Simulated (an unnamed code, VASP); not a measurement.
# MoSe2 in two plane-wave programs

Aim: how closely do two programs agree when they are given the same cell, functional and k mesh? The cell is taken from a series of runs on this material, whose earlier steps may have relaxed, scaled, displaced or heated it; both programs get it as it stands.

Program: the unnamed code. Level of theory: plane waves, with VASP 6.6.1 beside it; PBE with D3(BJ). Results are calculated unless marked as measured.

### Step 1. Set-up

The structure is hexagonal, space group P6_3/mmc (No. 194). The conventional cell has a = 3.251 Å, b = 3.251 Å, c = 12.419 Å, α = 90.00°, β = 90.00°, γ = 120.00°. Nearest to Se lie 3 Mo at 2.52 Å. Nearest to Mo lie 6 Se at 2.52 Å. Farther neighbours and most contacts between anions are not listed.

As a file:

```cif
data_structure
_symmetry_space_group_name_H-M 'P 1'
_symmetry_Int_Tables_number 1
_cell_length_a 3.2508
_cell_length_b 3.2508
_cell_length_c 12.4187
_cell_angle_alpha 90.000
_cell_angle_beta 90.000
_cell_angle_gamma 120.000
_cell_volume 113.65
loop_
_atom_site_label
_atom_site_type_symbol
_atom_site_fract_x
_atom_site_fract_y
_atom_site_fract_z
_atom_site_occupancy
Se1 Se 0.33333 0.66667 0.61500 1
Se2 Se 0.66667 0.33333 0.11500 1
Se3 Se 0.33333 0.66667 0.88500 1
Se4 Se 0.66667 0.33333 0.38500 1
Mo5 Mo 0.33333 0.66667 0.25000 1
Mo6 Mo 0.66667 0.33333 0.75000 1
```

### Step 2. The unnamed code: zone-centre phonons, PBE with D3(BJ)

The unnamed code runs on its PAW soft_1 files.

Second derivatives magnify differences that forces hide, and they need a tight electronic threshold.

input.yaml

```yaml
crystal:
  lattice:
    - [3.2507956344, 0.0, 0.0]
    - [-1.6253978172, 2.8152716019, 0.0]
    - [0.0, 0.0, 12.4186545536]
  atoms:
    - { symbol: Se, position: [0.3333333333, 0.6666666667, 0.6149982126] }
    - { symbol: Se, position: [0.6666666667, 0.3333333333, 0.1149982126] }
    - { symbol: Se, position: [0.3333333333, 0.6666666667, 0.8850017874] }
    - { symbol: Se, position: [0.6666666667, 0.3333333333, 0.3850017874] }
    - { symbol: Mo, position: [0.3333333333, 0.6666666667, 0.25] }
    - { symbol: Mo, position: [0.6666666667, 0.3333333333, 0.75] }
kpoints:
  mp_grid: { grid: [12, 12, 3] }
hamiltonian:
  xc: pbe
  dispersion: d3bj
  pseudopotentials: { kind: paw, paw: { folder: soft_1 } }
scf:
  occupations: { method: fixed }
output:
  eigenvalues: true
phonons:
  method: dfpt
  dielectric: true
  rigid_motions: translations
```

The run is started by

```bash
dft run input.yaml --threads 4 --pin off --max-ram 16384MiB --backend cpu --events-out ev --progress --plain --runs-dir out
```

Numbers of over 12 decimals in the logs are rounded to 6 here.

The program printed:

```text
Engine: dft, x86_64-unknown-linux-gnu
Pseudopotentials: kind: paw
Pseudopotential: Se, paw, valence charge 16, recommended cutoff 420 eV (normal), soft_1/Se.paw
Pseudopotential: Mo, paw, valence charge 14, recommended cutoff 420 eV (normal), soft_1/Mo.paw
Functional definition: PBE
  parameter kappa = 0.804
  parameter beta = 0.066725
  exchange = pbe_x(kappa = kappa, mu = beta*pi^2/3)
  correlation = pbe_c(beta = beta)
Crystal: 6 atoms, lattice volume = 113.654 Å³
Basis set: ecut = 420 eV, 2261 PW (Γ), exchange–correlation on 48×48×180 points (8 copies of the dense FFT grid, shifted against one another)
Bands: 56, of which v1, the nominal top of the filled ones, is band 46 counted from 1 (45 counted from 0)
Symmetry: 24 space group operations
k-points: 121 of 432 (irreducible under 2 space group operations, time reversal used)
Non-local potential: Se, projectors of the file, l = 0: 2, l = 1: 2, l = 2: 3, l = 3: 1
Non-local potential: Mo, projectors of the file, l = 0: 3, l = 1: 2, l = 2: 2, l = 3: 1
PAW form: soft (Blöchl's): semilocal exchange-correlation on the pseudo side does not see the compensation charge
PAW one-centre angular grid: Se, 590 points (default); XC on 64 Gauss nodes
PAW one-centre angular grid: Mo, 590 points (default); XC on 64 Gauss nodes
Initial density: superposition of atomic densities (chi_scale 0.1, normalization cell, long waves kept (reshape's long-wave potential 0.07 eV rms))
Initial wavefunctions: pseudopotential atomic-orbital guess
Functional: x = pbe(κ = 0.804, μ = 0.219515), c = pbe(β = 0.066725)
SCF iter   1: F=—  HF=-31796.715800 eV  |F-HF|=—  |Δ(HF+E_count)|=         —  Δρ=4.34e-2  dr2=6.10e0  ethr=3.10e-3  ⟨swp⟩=4.7  Hψ=20674  notcnv=0  defer=689
preconditioner: auto → Resta (q_TF=auto, 2.634 Å⁻¹)  ε∞=6.6  [insulator: Δε(μ)=0.523 eV  Ē_g=8.841 eV  n_scr=40 (ndim 8)  ℏωp=20.9 eV  f_vac=0.006  ε∞_Penn≈6.6]
SCF iter   2: F=—  HF=-31795.678707 eV  |F-HF|=—  |Δ(HF+E_count)|=    1.04e0  Δρ=2.79e-2  dr2=1.48e0  ethr=3.10e-3  ⟨swp⟩=2.0  Hψ=9146  notcnv=0  defer=525
SCF iter   3: F=—  HF=-31795.361018 eV  |F-HF|=—  |Δ(HF+E_count)|=   3.18e-1  Δρ=1.58e-2  dr2=8.79e-1  ethr=1.61e-3  ⟨swp⟩=2.4  Hψ=10229  notcnv=0  defer=488
SCF iter   4: F=—  HF=-31795.250883 eV  |F-HF|=—  |Δ(HF+E_count)|=   1.10e-1  Δρ=3.78e-3  dr2=1.80e-2  ethr=9.56e-4  ⟨swp⟩=2.0  Hψ=8022  notcnv=0  defer=858
SCF iter   5: F=—  HF=-31795.252208 eV  |F-HF|=—  |Δ(HF+E_count)|=   1.32e-3  Δρ=8.97e-4  dr2=2.60e-3  ethr=1.96e-5  ⟨swp⟩=2.0  Hψ=12080  notcnv=0  defer=965
SCF iter   6: F=—  HF=-31795.252284 eV  |F-HF|=—  |Δ(HF+E_count)|=   7.61e-5  Δρ=4.71e-4  dr2=3.28e-4  ethr=2.82e-6  ⟨swp⟩=2.0  Hψ=12069  notcnv=0  defer=968
SCF iter   7: F=—  HF=-31795.252465 eV  |F-HF|=—  |Δ(HF+E_count)|=   1.81e-4  Δρ=1.54e-4  dr2=7.16e-5  ethr=3.56e-7  ⟨swp⟩=2.0  Hψ=10898  notcnv=0  defer=843
SCF iter   8: F=—  HF=-31795.252481 eV  |F-HF|=—  |Δ(HF+E_count)|=   1.63e-5  Δρ=5.32e-5  dr2=2.38e-6  ethr=7.78e-8  ⟨swp⟩=2.0  Hψ=8228  notcnv=0  defer=248
SCF iter   9: F=—  HF=-31795.252486 eV  |F-HF|=—  |Δ(HF+E_count)|=   4.90e-6  Δρ=1.21e-5  dr2=1.29e-7  ethr=2.58e-9  ⟨swp⟩=2.4  Hψ=11183  notcnv=0  defer=248
SCF iter  10: F=—  HF=-31795.252486 eV  |F-HF|=—  |Δ(HF+E_count)|=   1.41e-7  Δρ=3.82e-6  dr2=1.07e-8  ethr=1.41e-10  ⟨swp⟩=2.0  Hψ=8570  notcnv=0  defer=248
SCF iter  11: F=—  HF=-31795.252486 eV  |F-HF|=—  |Δ(HF+E_count)|=   8.44e-9  Δρ=9.18e-7  dr2=5.75e-10  ethr=1.16e-11  ⟨swp⟩=2.9  Hψ=11152  notcnv=0  defer=248
SCF iter  12: F=—  HF=-31795.252486 eV  |F-HF|=—  |Δ(HF+E_count)|=  1.75e-10  Δρ=2.22e-7  dr2=1.22e-10  ethr=1.00e-12  ⟨swp⟩=13.3  Hψ=38723  notcnv=0
SCF iter  13: F=-31795.252486 eV  HF=-31795.252486 eV  |F-HF|=2.55e-11  |Δ(HF+E_count)|=  3.64e-12  Δρ=1.24e-7  dr2=3.75e-11  ethr=1.00e-12  ⟨swp⟩=6.0  Hψ=30009  notcnv=0
SCF 1 converged in 13 iterations: F = -31795.252486 eV  dr2 = 3.75e-11
  greatest PAW one-centre occupation: 1.000 electrons in one spin orbital (limit 2), on the Se atom at site 3 (counted from 0), in its partial waves of l = 2
NSCF: frozen V_eff on 4 k-points
DFPT response loops at Γ: preconditioner auto → Resta (q_TF=auto, 2.634 Å⁻¹)  ε∞=9.7 (no band partly filled); β = 1.00, the filter's whole step (`scf.mixing.beta` (0.50) is not read by the response loops at its default; to damp them type it under 1.00, their step now; it binds the ground state too); Broyden in place of MSR1
── the response to a field inside a basis, on 12×12×4 k-points: an SCF that follows is theirs, and a resumed run solves both again ──
Bands: 47, of which v1, the nominal top of the filled ones, is band 46 counted from 1 (45 counted from 0)
k-points: 84 of 576 (irreducible under 8 space group operations)
Initial density: handed on by an earlier stage of this run
Initial wavefunctions: pseudopotential atomic-orbital guess (no wavefunctions were taken with the density)
Eigensolver: Dense (84 Hₖ)
SCF iter   1: F=—  HF=-31795.031916 eV  |F-HF|=—  |Δ(HF+E_count)|=         —  Δρ=5.37e-4  dr2=1.08e-4  ethr=1.00e-1
preconditioner: auto → Resta (q_TF=auto, 2.634 Å⁻¹)  ε∞=10.4  [insulator: Δε(μ)=0.698 eV  Ē_g=6.829 eV  n_scr=40 (ndim 8)  ℏωp=20.9 eV  f_vac=0.019  ε∞_Penn≈10.4]
SCF iter   2: F=—  HF=-31795.032000 eV  |F-HF|=—  |Δ(HF+E_count)|=   8.38e-5  Δρ=3.14e-4  dr2=4.27e-5  ethr=1.18e-7
SCF iter   3: F=—  HF=-31795.032044 eV  |F-HF|=—  |Δ(HF+E_count)|=   4.47e-5  Δρ=4.81e-5  dr2=3.75e-6  ethr=4.64e-8
SCF iter   4: F=—  HF=-31795.032044 eV  |F-HF|=—  |Δ(HF+E_count)|=   1.29e-7  Δρ=2.35e-5  dr2=1.07e-6  ethr=4.07e-9
SCF iter   5: F=-31795.032044 eV  HF=-31795.032044 eV  |F-HF|=2.53e-8  |Δ(HF+E_count)|=   2.69e-7  Δρ=7.88e-6  dr2=7.71e-8  ethr=1.17e-9
SCF 1 converged in 5 iterations: F = -31795.032044 eV  dr2 = 7.71e-8
  greatest PAW one-centre occupation: 1.000 electrons in one spin orbital (limit 2), on the Se atom at site 2 (counted from 0), in its partial waves of l = 2
DFPT response loops at Γ: preconditioner auto → Resta (q_TF=auto, 2.634 Å⁻¹)  ε∞=9.3 (no band partly filled); β = 1.00, the filter's whole step (`scf.mixing.beta` (0.50) is not read by the response loops at its default; to damp them type it under 1.00, their step now; it binds the ground state too); Broyden in place of MSR1
SCF converged after 13 iterations
Free energy (F): -31795.252486 eV
Harris-Foulkes:  -31795.252486 eV  (|F-HF|=2.55e-11)
Internal energy: -31795.252486 eV  (E = F + TS)
E sigma→0 (E₀):  -31795.252486 eV
Fermi energy:    13.316276 eV
--- Per-component energies (eV) ---
  E_band       = -1559.974852
  E_kinetic    = 1293.680288
  E_local      = -11833.051799  (includes V_loc(G=0)·N_el)
  E_nonlocal   = -1119.804420
  E_hartree    = 5988.174054
  E_xc         = -696.604328
  E_vxc        = -806.134491  (∫ρ·V_xc dr)
  E_paw        = -14943.658376  (= ΣΔE_a)
  E_vpaw       = -1071.010969  (= ΣTr[D̂ρ^β])
  E_aug_tail   = -0.001376  (compensation charges beyond the density's cutoff)
  E_ewald      = -10480.987466
  E_disp       = -2.999064  (pairwise vdW)
  E_smearing   = -0.000000  (= −TS)
  E_closure    = 0.000000  (closes the sum)
  Σ components = -31795.252486   (vs F -31795.252486, Δ=0.00e0)
--- Band table (eV; the first three rows and the last of 121) ---
  k-point 0: bands = [... 42 lower, 11.7996, 11.9496, 12.7896, 13.3163, 15.7416, 15.7416, 15.8454, 15.8454, ... 6 higher]
  k-point 1: bands = [... 42 lower, 11.7779, 11.7779, 13.0566, 13.2615, 15.7452, 15.7452, 15.7726, 15.7726, ... 6 higher]
  k-point 2: bands = [... 42 lower, 11.7796, 11.9837, 12.8564, 13.1068, 15.5626, 15.5868, 15.6128, 15.6694, ... 6 higher]
  k-point 120: bands = [... 42 lower, 10.8926, 11.2280, 12.3377, 12.4562, 14.4746, 14.8134, 15.1892, 15.3385, ... 6 higher]
--- Phonons (Γ-DFPT): 4 representative perturbations + reference, on 121 of 432 k-points (Σ response iterations 14) ---
  k mesh reduced under 2 symmetry operations, with k and −k counted as one. Each operation leaves every solved perturbation unchanged. A smaller set is not considered because the run solves the response to a homogeneous field
  ASR residual: 9.577e-5 → 0.000e0 eV/Å²; symmetrization residual: 1.821e-5 eV/Å²
  pairwise dispersion correction: d3bj (s6 = 1.0, s8 = 0.7875, a1 = 0.4289, a2_bohr = 4.4407), with the weights of each atom's references fixed at the reference crystal's, and the forces and stress that the weights' published response gives there kept as a pressure on the atom's counted neighbours (hamiltonian.dispersion)
  ASR residual per site (eV/Å²): 5.84e-5 5.84e-5 5.84e-5 5.84e-5 9.58e-5 9.58e-5
  Γ frequencies (cm⁻¹): 0.00 0.00 0.00 37.31 37.31 66.32 167.30 167.30 170.85 170.85 240.50 250.38 285.69 285.69 286.12 286.12 349.93 354.89
  ε∞ (high-frequency dielectric tensor):
       17.466341     0.000000     0.000000
        0.000000    17.466341     0.000000
        0.000000     0.000000    10.367629
  ε⁰ (static dielectric tensor: ions relaxed, cell fixed):
       18.059994     0.000000    -0.000000
        0.000000    18.059994    -0.000000
       -0.000000    -0.000000    10.558653
  ε⁰ − ε∞ (ionic part):
        0.593653     0.000000    -0.000000
        0.000000     0.593653    -0.000000
       -0.000000    -0.000000     0.191024
  softest optical mode at Γ: 37.31 cm⁻¹; the repairs (sum rule, projections) moved no ω² at Γ by more than (1.18 cm⁻¹)²
  Born effective charges Z* (e; rows j = field, columns β = displacement):
    site 0:
         0.91515   -0.00000    0.00000
         0.00000    0.91515   -0.00000
         0.00000   -0.00000    0.63490
    site 1:
         0.91515   -0.00000   -0.00000
         0.00000    0.91515    0.00000
         0.00000    0.00000    0.63490
    site 2:
         0.91515   -0.00000   -0.00000
        -0.00000    0.91515    0.00000
        -0.00000    0.00000    0.63490
    site 3:
         0.91515   -0.00000    0.00000
         0.00000    0.91515   -0.00000
        -0.00000   -0.00000    0.63490
    site 4:
        -1.83030    0.00000   -0.00000
         0.00000   -1.83030    0.00000
        -0.00000    0.00000   -1.26979
    site 5:
[...]
Z* charge neutrality: 3.239e-2 e pre-enforcement
  solved inside a basis spanned on kpoints, on 12×12×4 k-points, its susceptibility summed on 16×16×4: ε∞ is read to err by 9.2e-2, Z* by 2.8e-2 e (field_mesh: kpoints solves on kpoints); Z* is corrected for what the basis lacks
  optical modes at Γ without the LO–TO term, one row a degenerate level:
      ω (cm⁻¹)  modes    IR ((D/Å)²/amu)
[...]
optical modes at Γ + LO–TO along q̂ = [1.0000, 0.0000, 0.0000]:
      ω (cm⁻¹)  modes    IR ((D/Å)²/amu)
[...]
optical modes at Γ + LO–TO along q̂ = [0.0000, 1.0000, 0.0000]:
      ω (cm⁻¹)  modes    IR ((D/Å)²/amu)
[...]
optical modes at Γ + LO–TO along q̂ = [0.0000, 0.0000, 1.0000]:
      ω (cm⁻¹)  modes    IR ((D/Å)²/amu)
[...]
167.30      2             0.0000
        170.85      2             0.0000
        240.50      1             0.0000
        250.38      1             0.0000
        285.69      2             0.0000
        286.12      2             5.1793
        353.13      1             1.2464
        354.89      1             0.0000
```

The job ended after 2.8 min (4 threads of Intel Xeon Platinum 8488C (Sapphire Rapids), shared host; peak memory 3.1 GiB).

In the SCF lines HF is the Harris–Foulkes energy and dr2 the Hartree energy of the density residual, in eV; the loop may stop once dr2 is under the threshold and the program's other checks hold. Hψ counts applications of the Hamiltonian.

(Part 1 of 2 ends here.)

[Lines on the potential files, build, host, timing and source positions are cut from VASP's logs without a mark.]

[Logs are printed without paths, hosts, clocks, repeated set-up lines and the standing remarks that a program may print on its own settings, such as how far it seeks lower states.]

[Hosts, paths, dates, database ids (printed as entryN), source tags and the programs' standing remarks are cut or masked in the printed files.]

[VASP runs that did not converge can be left out without a line of their own.]
